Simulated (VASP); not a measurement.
# Ti3InC (Pm-3m) in VASP: further runs, part 2 of 2

VASP 6.6.1. The steps go on from the part before.

## (4) Single point, PBEsol

This run uses another cell than the first one, of 14.79 Å³/atom, 1.058 times its volume.

Input file INCAR:

```
SYSTEM = Ti3InC
PREC = Accurate ; ENCUT = 520
EDIFF = 1E-7 ; ISMEAR = -1
SIGMA = 0.05 ; LREAL = .False.
LASPH = .True. ; NELM = 80
ALGO = Normal ; ISIF = 2
LWAVE = .False. ; LCHARG = .True.
GGA = PS ; LELF = .True.
LVHAR = .True. ; NBANDS = 34
```

Input file KPOINTS:

```
regular mesh
0
Gamma
  6 6 6
  0 0 0
```

Input file POSCAR:

```
Ti3InC
1.0
    4.1975718594      0.0000000000      0.0000000000
    0.0000000000      4.1975718594      0.0000000000
    0.0000000000      0.0000000000      4.1975718594
Ti In C
3 1 1
Direct
    0.5000000000      0.5000000000      0.0000000000
    0.5000000000      0.0000000000      0.5000000000
    0.0000000000      0.5000000000      0.5000000000
    0.0000000000      0.0000000000      0.0000000000
    0.5000000000      0.5000000000      0.5000000000
```

Potentials or basis: VASP PAW PBE potentials, release 64 (Ti_sv, In_d, C).

On the command line:

```console
cat potpaw_PBE.64/Ti_sv/POTCAR potpaw_PBE.64/In_d/POTCAR potpaw_PBE.64/C/POTCAR > POTCAR
mpirun -np 1 vasp_std > vasp.out
```

OUTCAR:

```text
SYSTEM = Ti3InC
   PREC = Accurate
   ENCUT = 520
   EDIFF = 1E-7
   ISMEAR = -1
   LREAL = .False.
   LASPH = .True.
   NELM = 80
   ISIF = 2
   GGA = PS

 ion  position               nearest neighbor table
   1  0.500  0.500  0.000-   5 2.10   5 2.10   4 2.97   4 2.97   4 2.97   4 2.97
   2  0.500  0.000  0.500-   5 2.10   5 2.10   4 2.97   4 2.97   4 2.97   4 2.97
   3  0.000  0.500  0.500-   5 2.10   5 2.10   4 2.97   4 2.97   4 2.97   4 2.97
   4  0.000  0.000  0.000-   1 2.97   2 2.97   3 2.97   2 2.97   3 2.97   1 2.97   3 2.97   3 2.97
                             1 2.97   2 2.97   2 2.97   1 2.97
   5  0.500  0.500  0.500-   1 2.10   2 2.10   3 2.10   1 2.10   2 2.10   3 2.10

  LATTYP: Found a simple cubic cell.
 ALAT       =     4.1975718594

  Lattice vectors:

 A1 = (   4.1975718594,   0.0000000000,   0.0000000000)
 A2 = (   0.0000000000,   4.1975718594,   0.0000000000)
 A3 = (   0.0000000000,   0.0000000000,   4.1975718594)

Analysis of symmetry for initial positions (statically):
=====================================================================
 Subroutine PRICEL returns:
 Original cell was already a primitive cell.

 Routine SETGRP: Setting up the symmetry group for a
 simple cubic supercell.

 Subroutine GETGRP returns: Found 48 space group operations
 (whereof 48 operations were pure point group operations)
 out of a pool of 48 trial point group operations.

The static configuration has the point symmetry O_h .

Analysis of symmetry for dynamics (positions and initial velocities):
=====================================================================
 Subroutine PRICEL returns:
 Original cell was already a primitive cell.

 Routine SETGRP: Setting up the symmetry group for a
 simple cubic supercell.

 Subroutine GETGRP returns: Found 48 space group operations
 (whereof 48 operations were pure point group operations)
 out of a pool of 48 trial point group operations.

The dynamic configuration has the point symmetry O_h .

 Subroutine INISYM returns: Found 48 space group operations
 (whereof 48 operations are pure point group operations),
 and found     1 'primitive' translations

----------------------------------------------------------------------------------------

                                     Primitive cell

  volume of cell :      73.9596

  direct lattice vectors                    reciprocal lattice vectors
     4.197571859  0.000000000  0.000000000     0.238232967  0.000000000  0.000000000
     0.000000000  4.197571859  0.000000000     0.000000000  0.238232967  0.000000000
     0.000000000  0.000000000  4.197571859     0.000000000  0.000000000  0.238232967

  length of vectors
     4.197571859  4.197571859  4.197571859     0.238232967  0.238232967  0.238232967

  position of ions in fractional coordinates (direct lattice)
     0.500000000  0.500000000  0.000000000
     0.500000000  0.000000000  0.500000000
     0.000000000  0.500000000  0.500000000
     0.000000000  0.000000000  0.000000000
[... 26 lines left out ...]
     0.039705495  0.039705495  0.039705495

  Shift w.r.t. Gamma in fractional coordinates (k-lattice)
     0.000000000  0.000000000  0.000000000

 Subroutine IBZKPT returns following result:
 ===========================================

 Found     20 irreducible k-points:

 Following reciprocal coordinates:
            Coordinates               Weight
  0.000000  0.000000  0.000000      1.000000
  0.166667  0.000000  0.000000      6.000000
  0.333333  0.000000  0.000000      6.000000
  0.500000  0.000000  0.000000      3.000000
  0.166667  0.166667  0.000000     12.000000
  0.333333  0.166667  0.000000     24.000000
[... 12 lines left out ...]
  0.500000  0.500000  0.333333      6.000000
  0.500000  0.500000  0.500000      1.000000
   k-points           NKPTS =     20   k-points in BZ     NKDIM =     20   number of bands    NBANDS=     34
   number of dos      NEDOS =    301   number of ions     NIONS =      5
   total plane-waves  NPLWV =  32768
   dimension x,y,z NGX =    32 NGY =   32 NGZ =   32
   dimension x,y,z NGXF=    64 NGYF=   64 NGZF=   64
   ions per type =               3   1   1
   NGX,Y,Z   is equivalent  to a cutoff of  12.67, 12.67, 12.67 a.u.
   NGXF,Y,Z  is equivalent  to a cutoff of  25.35, 25.35, 25.35 a.u.
 SYSTEM =  Ti3InC
   PREC   = accura    normal or accurate (medium, high low for compatibility)
   ISTART =      0    job   : 0-new  1-cont  2-samecut
   ICHARG =      2    charge: 1-file 2-atom 10-const
   ISPIN  =      1    spin polarized calculation?
   LNONCOLLINEAR =      F non collinear calculations
   LSORBIT =      F    spin-orbit coupling
   LASPH  =      T    aspherical Exc in radial PAW
   ENCUT  =  520.0 eV  38.22 Ry    6.18 a.u.   7.80  7.80  7.80*2*pi/ulx,y,z
   NELM   =     80;   NELMIN=  2; NELMDL= -5     # of ELM steps
   EDIFF  = 0.1E-06   stopping-criterion for ELM
   LREAL  =      F    real-space projection
   EDIFFG = 0.1E-05   stopping-criterion for IOM
   NSW    =      0    number of steps for IOM
   IBRION =     -1    ionic relax: 0-MD 1-quasi-New 2-CG
   NFREE  =      0    steps in history (QN), initial steepest desc. (CG)
   ISIF   =      2    stress and relaxation
   ISYM   =      2    0-nonsym 1-usesym 2-fastsym
   POTIM  = 0.5000    time-step for ionic-motion
   TEBEG  =    0.0;   TEEND  =   0.0 temperature during run
   PSTRESS=    0.0 pullay stress
   NELECT =      53.0000    total number of electrons
   NUPDOWN=      -1.0000    fix difference up-down
   EMIN   =  10.00;   EMAX   =-10.00  energy-range for DOS
   EFERMI =   0.00;   METHOD = LEGACY
   ISMEAR =    -1;   SIGMA  =   0.05  broadening in eV -4-tet -1-fermi 0-gaus
   EFERMI_NEDOS =   21; number of points for ismear=-14 and -15
   IALGO  =     38    algorithm
   IMIX   =      4    mixing-type and parameters
     AMIX     =   0.40;   BMIX     =  1.00
     AMIX_MAG =   1.60;   BMIX_MAG =  1.00
  volume/ion in A,a.u.               =      14.79        99.82
  Fermi-wavevector in a.u.,A,eV,Ry     =   1.464992  2.768434 29.200853  2.146202
  Thomas-Fermi vector in A             =   2.580902
   LORBIT       =      0    0 simple, 1 ext, 2 COOP (PROOUT), +10 PAW based schemes
   GGA     = PS    functional components
   LHFCALC =     F    Hartree Fock is set to
   AEXX    =    0.0000 exact exchange contribution
   IVDW    =     0    specifies the selected vdW correction
   LEPSILON=     F    determine dielectric tensor
   LRPA    =     F    only Hartree local field effects (RPA)
 non-spin polarized calculation
  energy-cutoff  :      520.00
  volume of cell :       73.96
 maximum number of plane-waves:      2011
 NGX is ok and might be reduce to    32
   NGX = 15   NGY = 15   NGZ = 15

 number of electron      52.9999994 magnetization

 Free energy of the ion-electron system (eV)
  ---------------------------------------------------
  ext. energy  EPLUGINS =         0.00000000
  ---------------------------------------------------
  free energy    TOTEN  =       -40.76943935 eV

  energy without entropy =      -40.74236636  energy(sigma->0) =      -40.75590285

 E-fermi :   9.4909     XC(G=0): -12.0463

 val. band max:        9.4809500231   @ k =   0.5000   0.3333   0.1667
 cond. band min:       9.5044541467   @ k =   0.3333   0.3333   0.3333
 fundamental gap:      0.0235041236
 Fermi energy:         9.4908510422

 k-point     1 :       0.0000    0.0000    0.0000
  band No.  band energies     occupation
      1     -47.2542      2.00000
      2     -47.1492      2.00000
      3     -47.1492      2.00000
      4     -23.7928      2.00000
      5     -23.7928      2.00000
      6     -23.7928      2.00000
[... 729 lines left out ...]
     33      11.3705      0.00000
     34      12.5338      0.00000

------------------------ aborting loop because EDIFF is reached ----------------------------------------

  FORCE on cell =-STRESS in cart. coord.  units (eV):
  Direction    XX          YY          ZZ          XY          YZ          ZX
  --------------------------------------------------------------------------------------
  -------------------------------------------------------------------------------------
  Total        0.1276465      0.1276465      0.1276465     -0.0000000     -0.0000000      0.0000000
  in kB        2.7651914      2.7651914      2.7651914     -0.0000000     -0.0000000      0.0000000
  external PRESSURE =       2.7651914 kB  Pullay stress =       0.0000000 kB

 VOLUME and BASIS-vectors are now :
 -----------------------------------------------------------------------------
  energy-cutoff  :      520.00
  volume of cell :       73.96
      direct lattice vectors                 reciprocal lattice vectors
     4.197571859  0.000000000  0.000000000     0.238232967  0.000000000  0.000000000
     0.000000000  4.197571859  0.000000000     0.000000000  0.238232967  0.000000000
     0.000000000  0.000000000  4.197571859     0.000000000  0.000000000  0.238232967

 POSITION                                       TOTAL-FORCE (eV/Angst)
 -----------------------------------------------------------------------------------
      2.09879      2.09879      0.00000         0.000000      0.000000      0.000000
      2.09879      0.00000      2.09879         0.000000      0.000000      0.000000
      0.00000      2.09879      2.09879         0.000000      0.000000      0.000000
      0.00000      0.00000      0.00000         0.000000      0.000000      0.000000
      2.09879      2.09879      2.09879         0.000000      0.000000      0.000000
 -----------------------------------------------------------------------------------
    total drift:                                0.000000     -0.000000     -0.000000

  FREE ENERGIE OF THE ION-ELECTRON SYSTEM (eV)
  ---------------------------------------------------
  free  energy   TOTEN  =       -40.7694393541 eV

  energy  without entropy=      -40.7423663550  energy(sigma->0) =      -40.75590285
```

stdout:

```text
POSCAR found type information on POSCAR TiInC
 POSCAR found :  3 types and       5 ions
 scaLAPACK will be used
 -----------------------------------------------------------------------------
|                                                                             |
|                                                                             |
|     You enforced a specific xc type in the INCAR file but a different       |
|     I HOPE YOU KNOW WHAT YOU ARE DOING!                                     |
|                                                                             |
 -----------------------------------------------------------------------------

 LDA part: xc-table for (Slater+PW92), standard interpolation
 POSCAR, INCAR and KPOINTS ok, starting setup
 FFT: planning ... GRIDC
 FFT: planning ... GRID_SOFT
 FFT: planning ... GRID
 WAVECAR not read
 entering main loop
```

It used 100 s of CPU time on 1 thread of AMD EPYC 7R13 Processor (Zen 3) (shared host).

What came out:

| Quantity | Value |
| --- | --- |
| Free energy | -40.7694 eV |
| Pressure | 0.3 GPa |

Caveat: the PAW data sets were made with another functional, which shifts forces and pressure a little; spin-orbit coupling is left out, which moves the levels of the heavy elements.

## (5) Single point, PBEsol

This run uses another cell than the first one, of 15.20 Å³/atom, 1.087 times its volume.

Input file INCAR:

```
PREC     = Accurate       # precision mode
ENCUT    = 520            # plane-wave cutoff, eV
EDIFF    = 1E-6           # SCF threshold, eV
ISMEAR   = -1             # smearing method
SIGMA    = 0.05           # smearing width, eV
LREAL    = F              # projectors in reciprocal space
LASPH    = T              # aspherical terms in the spheres
NELM     = 60             # most SCF steps
ALGO     = Normal         # electronic algorithm
ISIF     = 2              # what is computed and relaxed
LWAVE    = F              # write WAVECAR
LCHARG   = F              # write CHGCAR
GGA      = PS             # functional
NBANDS   = 34             # bands
```

Input file KPOINTS:

```
regular mesh
0
Gamma
  6 6 6
```

Edit POSCAR of step 4 so:

```diff
@@ -2,5 +2,5 @@
 1.0
-    4.1975718594      0.0000000000      0.0000000000
-    0.0000000000      4.1975718594      0.0000000000
-    0.0000000000      0.0000000000      4.1975718594
+    4.2355610000      0.0000000000      0.0000000000
+    0.0000000000      4.2355610000      0.0000000000
+    0.0000000000      0.0000000000      4.2355610000
 Ti In C
```

On the command line:

```console
cat potpaw_PBE.64/Ti_sv/POTCAR potpaw_PBE.64/In_d/POTCAR potpaw_PBE.64/C/POTCAR > POTCAR
mpirun -np 1 vasp_std > vasp.out
```

It used 70 s of CPU time on 1 thread of AMD EPYC 7R13 Processor (Zen 3), with other jobs on the host.

Results (log left out):

```yaml
Free_energy: -40.7475 eV
Pressure: -3.8 GPa
```

Levels at points of the mesh, in eV from the Fermi level:
```
           k point  band 23  band 24  band 25  band 26  band 27  band 28  band 29  band 30  band 31  band 32
(0.00, 0.00, 0.00)    -1.45    -1.45    -1.34    -1.34    -1.34     1.40     1.40     1.40     2.00     2.00
(0.50, 0.00, 0.00)    -2.55    -1.58    -1.58    -1.06    -0.30     0.49     0.91     1.33     1.33     1.54
(0.50, 0.50, 0.00)    -2.34    -2.34    -1.63     0.20     0.20     0.31     0.31     1.17     1.21     1.81
(0.50, 0.50, 0.50)    -1.68    -1.68    -1.68     0.31     0.31     0.31     0.34     0.34     0.34     1.80
```

Caveat: the PAW data sets were made with another functional, which shifts forces and pressure a little; spin-orbit coupling is left out, which moves the levels of the heavy elements.

## (6) Overview

```csv
cell,gap on the mesh (eV),pressure (GPa)
"a = 4.119 Å, 5 atoms",none,10.4
"a = 4.159 Å, 5 atoms",none,5.0
"a = 4.198 Å, 5 atoms",none,0.3
"a = 4.236 Å, 5 atoms",none,-3.8
```

Alike in all rows: task single point; level PBEsol; potentials or basis VASP PAW PBE potentials, release 64 (Ti_sv, In_d, C); no spin polarisation; k mesh 6 × 6 × 6; cutoff (eV) 520; smearing fermi-dirac 0.05 eV.

Caveats: the PAW data sets were made with another functional, which shifts forces and pressure a little; spin-orbit coupling is left out, which moves the levels of the heavy elements.

Absolute energies hang on the potentials; compare differences alone.
